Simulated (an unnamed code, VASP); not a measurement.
## CuF2 in two plane-wave programs

Aim: how closely do two programs agree when they are given the same cell, functional and k mesh? The two relaxations start from unlike cells of this crystal (the structure described is the unnamed code's start), so only their ends are compared.

Method: plane waves, with VASP 6.6.1 beside it; LDA, in the unnamed code.

## 1. Set-up

The structure is monoclinic, space group P2_1/c (No. 14). Conventional cell: a = 3.320 Å, b = 4.540 Å, c = 5.343 Å, α = 90.00°, β = 121.44°, γ = 90.00°. Cu has 6 F at 1.91 to 2.31 Å nearest. Nearest to F lie 3 Cu at 1.91 to 2.31 Å. Farther neighbours and most contacts between anions are not listed.

## 2. The unnamed code: relaxation of cell and atoms, LDA

The unnamed code runs on its default PAW (the set named soft_2) files.

The relaxed volume is the usual yardstick between codes: in a stiff, nearly cubic crystal its relative difference is about their pressure difference at one cell divided by the bulk modulus.

File input.yaml:

```yaml
crystal:
  lattice:
    - [3.32, 0.0, 0.0]
    - [0.0, 4.54, 0.0]
    - [-2.7868682953, 0.0, 4.5589330534]
  atoms:
    - { symbol: Cu, position: [0.0, 0.0, 0.0], spin: 1.0 }
    - { symbol: Cu, position: [0.0, 0.5, 0.5], spin: -1.0 }
    - { symbol: F, position: [0.256, 0.3, 0.3] }
    - { symbol: F, position: [0.744, 0.8, 0.2] }
    - { symbol: F, position: [0.744, 0.7, 0.7] }
    - { symbol: F, position: [0.256, 0.2, 0.8] }
kpoints:
  mp_grid: { grid: [10, 6, 6] }
hamiltonian:
  xc: lda
scf:
  occupations: { method: gaussian, width: 0.01 }
output:
  forces: true
  stress: true
  eigenvalues: true
  populations: true
  write_density: true
  write_potential: true
  elf: true
  volumetric_format: npy
basis:
  ecutwfc: 420.0
magnetization:
  spin_polarized: true
relax:
  adjacent_minimum: "off"
  f_tol: 0.005
  max_steps: 60
  cell: { stress_tol: 0.03 }
```

On the command line:

```
$ dft run input.yaml --threads 4 --pin off --max-ram 16384MiB --backend cpu --events-out ev --progress --plain --runs-dir out
```

Numbers of over 12 decimals in the logs are rounded to 6 here.

The program printed:

```text
Engine: dft, aarch64-unknown-linux-gnu
Pseudopotentials: kind: paw
Pseudopotential: Cu, paw, valence charge 19, recommended cutoff 420 eV (normal), Cu.paw
Pseudopotential: F, paw, valence charge 7, recommended cutoff 420 eV (normal), F.paw
Functional definition: SPW92
  exchange = slater_x
  correlation = pw_c
Crystal: 6 atoms, lattice volume = 68.716 Å³
Basis set: ecut = 420 eV, 1353 PW (Γ)
Bands: 41, of which v1, the nominal top of the filled ones, is band 33 counted from 1 (32 counted from 0)
Symmetry: 2 space group operations
Space group: P-1 (ITA 2), of the structure as read, at distance tolerance 4.1e-5 Å
Magnetic group: BNS 14.79 (UNI 86), of the structure as read, at distance tolerance 4.1e-5 Å
k-points: 184 of 360
Non-local potential: Cu, projectors of the file, l = 0: 3, l = 1: 2, l = 2: 3, l = 3: 1
Non-local potential: F, projectors of the file, l = 0: 2, l = 1: 2, l = 2: 1
PAW form: soft (Blöchl's): semilocal exchange-correlation on the pseudo side does not see the compensation charge
PAW frozen core: Cu, regenerated for the run's functional, and the local potential with it (the file was generated under x = pbe(κ = 0.804, μ = 0.219515), c = pbe(β = 0.066725))
PAW frozen core: F, regenerated for the run's functional, and the local potential with it (the file was generated under x = pbe(κ = 0.804, μ = 0.219515), c = pbe(β = 0.066725))
PAW one-centre angular grid: Cu, 590 points (default); XC on 64 Gauss nodes
PAW one-centre angular grid: F, 110 points (default); XC on 64 Gauss nodes
Initial density: superposition of atomic densities (chi_scale 0.1, normalization cell, long waves kept (reshape's long-wave potential 0.01 eV rms))
Starting moments: Σ|m| = 2 μB on 2 of 6 sites
Starting magnetic order: altermagnet, d-wave, bulk spin-momentum locking; spin-degenerate plane through Γ normal to [0 1 0] of the run's lattice
Initial wavefunctions: pseudopotential atomic-orbital guess
Functional: x = slater, c = lda
SCF iter   1: F=—  HF=-16291.662098 eV  |F-HF|=—  |Δ(HF+E_count)|=         —  Δρ=1.57e-1 (↑1.57e-1 ↓1.57e-1)  dr2=3.82e1  dr2_m=3.89e0  M=-0.000 μB ∫|m|=0.285 μB  β_m=0.30  ethr=3.10e-3  ⟨swp⟩=5.9  Hψ=57969  notcnv=0
preconditioner: auto → Kerker (q_TF=auto, 2.710 Å⁻¹)  [metal: Δε(μ)=0.002 eV  Ē_g=16.071 eV  σ=0.010 eV  W_gap=0.09  n_scr=22 (ndim 8)  ℏωp=31.7 eV  f_vac=0.126  D(μ)=6.24/eV (n_scr^D=74)]
spin=Collinear: Kerker preconditioning applied to the charge; magnetization (m = ρ↑ − ρ↓) channel mixes plain (no charge-response kernel on spin).
SCF iter   2: F=—  HF=-16284.116846 eV  |F-HF|=—  |Δ(HF+E_count)|=    7.55e0  Δρ=4.82e-2 (↑4.82e-2 ↓4.82e-2)  dr2=2.14e0  dr2_m=7.46e-1  M=-0.000 μB ∫|m|=0.794 μB  β_m=0.30  ethr=3.10e-3  ⟨swp⟩=3.1  Hψ=34005  notcnv=0  defer=1034
SCF iter   3: F=—  HF=-16283.603491 eV  |F-HF|=—  |Δ(HF+E_count)|=   5.13e-1  Δρ=2.85e-2 (↑2.85e-2 ↓2.85e-2)  dr2=6.71e-1  dr2_m=2.57e-1  M=-0.000 μB ∫|m|=0.901 μB  β_m=0.30  ethr=3.10e-3  ⟨swp⟩=2.1  Hψ=23292  notcnv=0  defer=1036
SCF iter   4: F=—  HF=-16283.771075 eV  |F-HF|=—  |Δ(HF+E_count)|=   1.68e-1  Δρ=1.56e-2 (↑1.56e-2 ↓1.56e-2)  dr2=1.78e-1  dr2_m=5.41e-2  M=-0.000 μB ∫|m|=1.056 μB  β_m=1.00  ethr=1.02e-3  ⟨swp⟩=3.0  Hψ=30820  notcnv=0  defer=1028
SCF iter   5: F=—  HF=-16283.938946 eV  |F-HF|=—  |Δ(HF+E_count)|=   1.68e-1  Δρ=1.00e-2 (↑1.00e-2 ↓1.00e-2)  dr2=1.22e-1  dr2_m=8.07e-3  M=0.000 μB ∫|m|=1.147 μB  β_m=1.00  ethr=2.70e-4  ⟨swp⟩=2.9  Hψ=27973  notcnv=0  defer=1026
SCF iter   6: F=—  HF=-16283.939345 eV  |F-HF|=—  |Δ(HF+E_count)|=   3.99e-4  Δρ=4.95e-3 (↑4.95e-3 ↓4.90e-3)  dr2=3.43e-2  dr2_m=1.61e-3  M=-0.000 μB ∫|m|=1.190 μB  β_m=1.00  ethr=1.85e-4  ⟨swp⟩=2.0  Hψ=15992  notcnv=0  defer=1026
SCF iter   7: F=—  HF=-16283.931705 eV  |F-HF|=—  |Δ(HF+E_count)|=   7.64e-3  Δρ=1.55e-3 (↑1.36e-3 ↓1.55e-3)  dr2=1.48e-3  dr2_m=6.62e-4  M=0.000 μB ∫|m|=1.219 μB  β_m=0.30  ethr=5.19e-5  ⟨swp⟩=2.0  Hψ=15972  notcnv=0  defer=1026
Mixer restart at iter 7: flushing history
spin-set hold released at iteration 7 (site moments contracting): the magnetisation degrees of freedom join the quasi-Newton model from the next iteration; the mixer history was flushed
SCF iter   8: F=—  HF=-16283.939901 eV  |F-HF|=—  |Δ(HF+E_count)|=   8.20e-3  Δρ=2.09e-3 (↑2.09e-3 ↓1.70e-3)  dr2=1.11e-3  dr2_m=1.85e-3  M=-0.000 μB ∫|m|=1.244 μB  β_m=0.59  ethr=2.24e-6  ⟨swp⟩=2.0  Hψ=20276  notcnv=0  defer=1026
SCF iter   9: F=—  HF=-16283.956172 eV  |F-HF|=—  |Δ(HF+E_count)|=   1.63e-2  Δρ=6.99e-3 (↑3.24e-3 ↓6.99e-3)  dr2=4.59e-2  dr2_m=5.05e-3  M=0.031 μB ∫|m|=1.329 μB  β_m=0.38  ethr=1.68e-6  ⟨swp⟩=2.5  Hψ=28342  notcnv=0  defer=1026  recentre
[...]
SCF iter   4: F=—  HF=-16284.054420 eV  |F-HF|=—  |Δ(HF+E_count)|=   7.70e-8  Δρ=1.19e-5 (↑4.58e-6 ↓1.19e-5)  dr2=1.15e-7  dr2_m=1.31e-8  M=-0.000 μB ∫|m|=1.361 μB  β_m=0.49  ethr=6.46e-10  ⟨swp⟩=2.0  Hψ=18481  notcnv=0
SCF iter   5: F=—  HF=-16284.054420 eV  |F-HF|=—  |Δ(HF+E_count)|=   2.30e-9  Δρ=1.10e-5 (↑1.10e-5 ↓5.88e-6)  dr2=1.30e-7  dr2_m=6.43e-9  M=0.000 μB ∫|m|=1.361 μB  β_m=0.45  ethr=1.75e-10  ⟨swp⟩=2.0  Hψ=18400  notcnv=0
[...]
SCF iter   1: F=—  HF=-16284.054288 eV  |F-HF|=—  |Δ(HF+E_count)|=         —  Δρ=3.88e-6 (↑3.88e-6 ↓3.55e-6)  dr2=6.28e-9  dr2_m=8.49e-10  M=0.000 μB ∫|m|=1.361 μB  β_m=0.30  ethr=1.91e-7  ⟨swp⟩=3.0  Hψ=96856  notcnv=0
eigensolver tolerance schedule: the retry pair's looser diagonalisation over-reported the residual by 20110.53 of it (diagonalisation noise at an unbounded share of the residual, at the tolerance the schedule requests for it); recorded, not acted on — ethr = c·dr2/N_el stays at c = 1.0e-1
spin=Collinear: Resta preconditioning applied to the charge; magnetization (m = ρ↑ − ρ↓) channel mixes plain (no charge-response kernel on spin).
SCF iter   2: F=—  HF=-16284.054290 eV  |F-HF|=—  |Δ(HF+E_count)|=   2.13e-6  Δρ=2.80e-6 (↑2.43e-6 ↓2.80e-6)  dr2=3.84e-9  dr2_m=3.72e-10  M=0.000 μB ∫|m|=1.361 μB  β_m=0.47  ethr=9.52e-12  ⟨swp⟩=3.1  Hψ=33304  notcnv=0
SCF iter   3: F=—  HF=-16284.054290 eV  |F-HF|=—  |Δ(HF+E_count)|=   1.00e-9  Δρ=2.33e-6 (↑2.33e-6 ↓1.72e-6)  dr2=5.33e-9  dr2_m=1.80e-10  M=0.000 μB ∫|m|=1.361 μB  β_m=0.51  ethr=5.81e-12  ⟨swp⟩=2.0  Hψ=18399  notcnv=0
SCF iter   4: F=—  HF=-16284.054290 eV  |F-HF|=—  |Δ(HF+E_count)|=  4.00e-11  Δρ=8.77e-7 (↑3.99e-7 ↓8.77e-7)  dr2=6.93e-10  dr2_m=5.80e-11  M=0.000 μB ∫|m|=1.361 μB  β_m=0.48  ethr=5.81e-12  ⟨swp⟩=2.0  Hψ=18184  notcnv=0
SCF iter   5: F=—  HF=-16284.054290 eV  |F-HF|=—  |Δ(HF+E_count)|=  4.55e-11  Δρ=2.55e-7 (↑2.08e-7 ↓2.55e-7)  dr2=6.89e-11  dr2_m=1.20e-11  M=0.000 μB ∫|m|=1.361 μB  β_m=0.74  ethr=1.05e-12  ⟨swp⟩=1.1  Hψ=15726  notcnv=0
SCF iter   6: F=-16284.054290 eV  HF=-16284.054290 eV  |F-HF|=1.82e-12  |Δ(HF+E_count)|=  1.82e-12  Δρ=4.80e-8 (↑4.80e-8 ↓4.64e-8)  dr2=3.05e-12  dr2_m=1.16e-13  M=0.000 μB ∫|m|=1.361 μB  ethr=1.00e-12  ⟨swp⟩=4.0  Hψ=63485  notcnv=0
SCF 16 converged in 6 iterations: F = -16284.054290 eV  dr2 = 3.05e-12
relax step  16: F+E_penalty+E_count = -16284.05429033 eV  Δ(F+E_penalty+E_count) = +1.293e-4 eV  max|allowed force component| = 3.540e-5 eV/Å  Δτ_max = 0.0000 Å  P = -0.005 GPa  Ω = 65.077 Å³  stress off target by 1.33e-2 GPa  SCF on the basis re-selected at this cell (its energy is not comparable with the rows above)  (6 SCF iters)
basis re-selected at this cell: Δ(F+E_penalty+E_count) = +1.293e-4 eV, ΔP = -0.001 GPa vs the last step (what re-selecting the basis moved, of the pressure what is left beyond the Pulay correction that the steps carried, after the strain that the cell walked since its last selection, with what the two solves' SCF thresholds leave and, on support functions, any second-order correction that the steps lacked; it is no m [...]
SCF converged after 6 iterations
Magnetization: 0.0000 μB (33.0000 up, 33.0000 down)
Absolute magnetization: 1.3516 μB (∫|ρ↑−ρ↓|, with the PAW one-centre terms)
Spin contamination: 0.6800 ħ² per cell (⟨S²⟩ above its minimum at these occupations)
Per-site moments (μB) at R_I (Å): [(0.514815, 0.771740), (-0.514813, 0.771741), (0.00140457, 0.771740), (-0.00140586, 0.771741), (0.00140457, 0.771740), (-0.00140586, 0.771741)]
Free energy (F): -16284.054290 eV
Harris-Foulkes:  -16284.054290 eV  (|F-HF|=1.82e-12)
Internal energy: -16284.054290 eV  (E = F + TS)
E sigma→0 (E₀):  -16284.054290 eV
Entropy (-TS):   -0.000000 eV (-0.000 meV/atom)
Fermi energy:    6.765510 eV
--- Per-component energies (eV) ---
  E_band       = -1159.272980
  E_kinetic    = 1411.203542
  E_local      = -12431.573356  (includes V_loc(G=0)·N_el)
  E_nonlocal   = 1096.008842
  E_hartree    = 5279.147756
  E_xc         = -484.909751
  E_vxc        = -628.082750  (∫ρ·V_xc dr)
  E_paw        = -3933.601308  (= ΣΔE_a)
  E_vpaw       = -1165.133176  (= ΣTr[D̂ρ^β])
  E_aug_tail   = 0.008357  (compensation charges beyond the density's cutoff)
  E_ewald      = -7221.690698
  E_core_change = 1.352327  (= ΣΔE_core)
  E_smearing   = -0.000000  (= −TS)
  E_closure    = 0.000000  (closes the sum)
  Σ components = -16284.054290   (vs F -16284.054290, Δ=0.00e0)
--- Forces (eV/Å), atoms counted from 1 ---
  atom   1  Cu     0.00000000     0.00000000     0.00000000
  atom   2  Cu     0.00000000     0.00000000     0.00000000
  atom   3  F      0.00002048    -0.00001143    -0.00003540
  atom   4  F      0.00001326     0.00001430     0.00000659
  atom   5  F     -0.00002048     0.00001143     0.00003540
  atom   6  F     -0.00001326    -0.00001430    -0.00000659
  max |Σ_I F_I| component: 0.00e0 eV/Å
--- Stress (GPa, compression-positive) ---
       -0.010700      -0.000606      -0.004670
       -0.000606       0.001614       0.000208
       -0.004670       0.000208      -0.004869
  P = ⅓ Tr σ = -0.0047 GPa (-0.047 kbar)
--- Band table (eV; the first three rows and the last of 368) ---
  k-point 0 ↑: bands = [... 29 lower, 5.4858, 5.8368, 6.4161, 6.6827, 7.6346, 9.9975, 15.1930, 15.2977, ... 4 higher]
  k-point 1 ↑: bands = [... 29 lower, 5.5244, 5.7879, 6.3613, 6.6435, 7.5307, 10.3906, 14.8527, 15.3655, ... 4 higher]
  k-point 2 ↑: bands = [... 29 lower, 5.6286, 5.8019, 6.2382, 6.5340, 7.2722, 11.3768, 13.8520, 15.8173, ... 4 higher]
  k-point 183 ↓: bands = [... 29 lower, 5.5156, 5.6555, 5.7211, 6.8058, 7.3537, 15.5658, 15.6394, 15.8780, ... 4 higher]
--- Relaxed structure (13 steps of the walk, 12 accepted, 3 SCFs on fresh bases) ---
  F+E_penalty+E_count = -16284.05429033 eV   max|allowed force component| = 3.540e-5 eV/Å   (the final SCF, on the basis selected at the relaxed cell)
  cell:  # Å, volume = 65.0768 Å³
    - [3.240603, 2.9826426605592508e-5, 0.00253412]
    - [4.0786739996804216e-5, 4.487942, 9.716701919681533e-7]
    - [-2.716741, -2.406112185254867e-5, 4.472463]
  atoms:
    - { symbol: Cu, position: [0, 0, 0.0] }
    - { symbol: Cu, position: [5.551115123125783e-17, 0.5, 0.500000] }
    - { symbol: F, position: [0.248722, 0.297609, 0.292765] }
    - { symbol: F, position: [0.751282, 0.797611, 0.207236] }
    - { symbol: F, position: [0.751278, 0.702391, 0.707235] }
    - { symbol: F, position: [0.248718, 0.202389, 0.792764] }
--- Löwdin populations: 6 sites ---
  site symbol       q [e]    m [muB]
     0     Cu     17.7330     0.4860
     1     Cu     17.7330    -0.4860
     2      F      7.5668     0.0015
     3      F      7.5668    -0.0015
     4      F      7.5668     0.0015
     5      F      7.5668    -0.0015
  spilling = 0.004042 (of n_electrons = 66.000000)
```

Run time: 3.5 min. Hardware: 4 threads of Arm Neoverse V2, shared host; peak memory 0.93 GiB.

(Continued in part 2 of 2.)

[Lines on the potential files, build, host, timing and source positions are cut from VASP's logs without a mark.]

[Logs are printed without paths, hosts, clocks, repeated set-up lines and the standing remarks that a program may print on its own settings, such as how far it seeks lower states.]

[Hosts, paths, dates, database ids (printed as entryN), source tags and the programs' standing remarks are cut or masked in the printed files.]

[VASP runs that did not converge can be left out without a line of their own.]
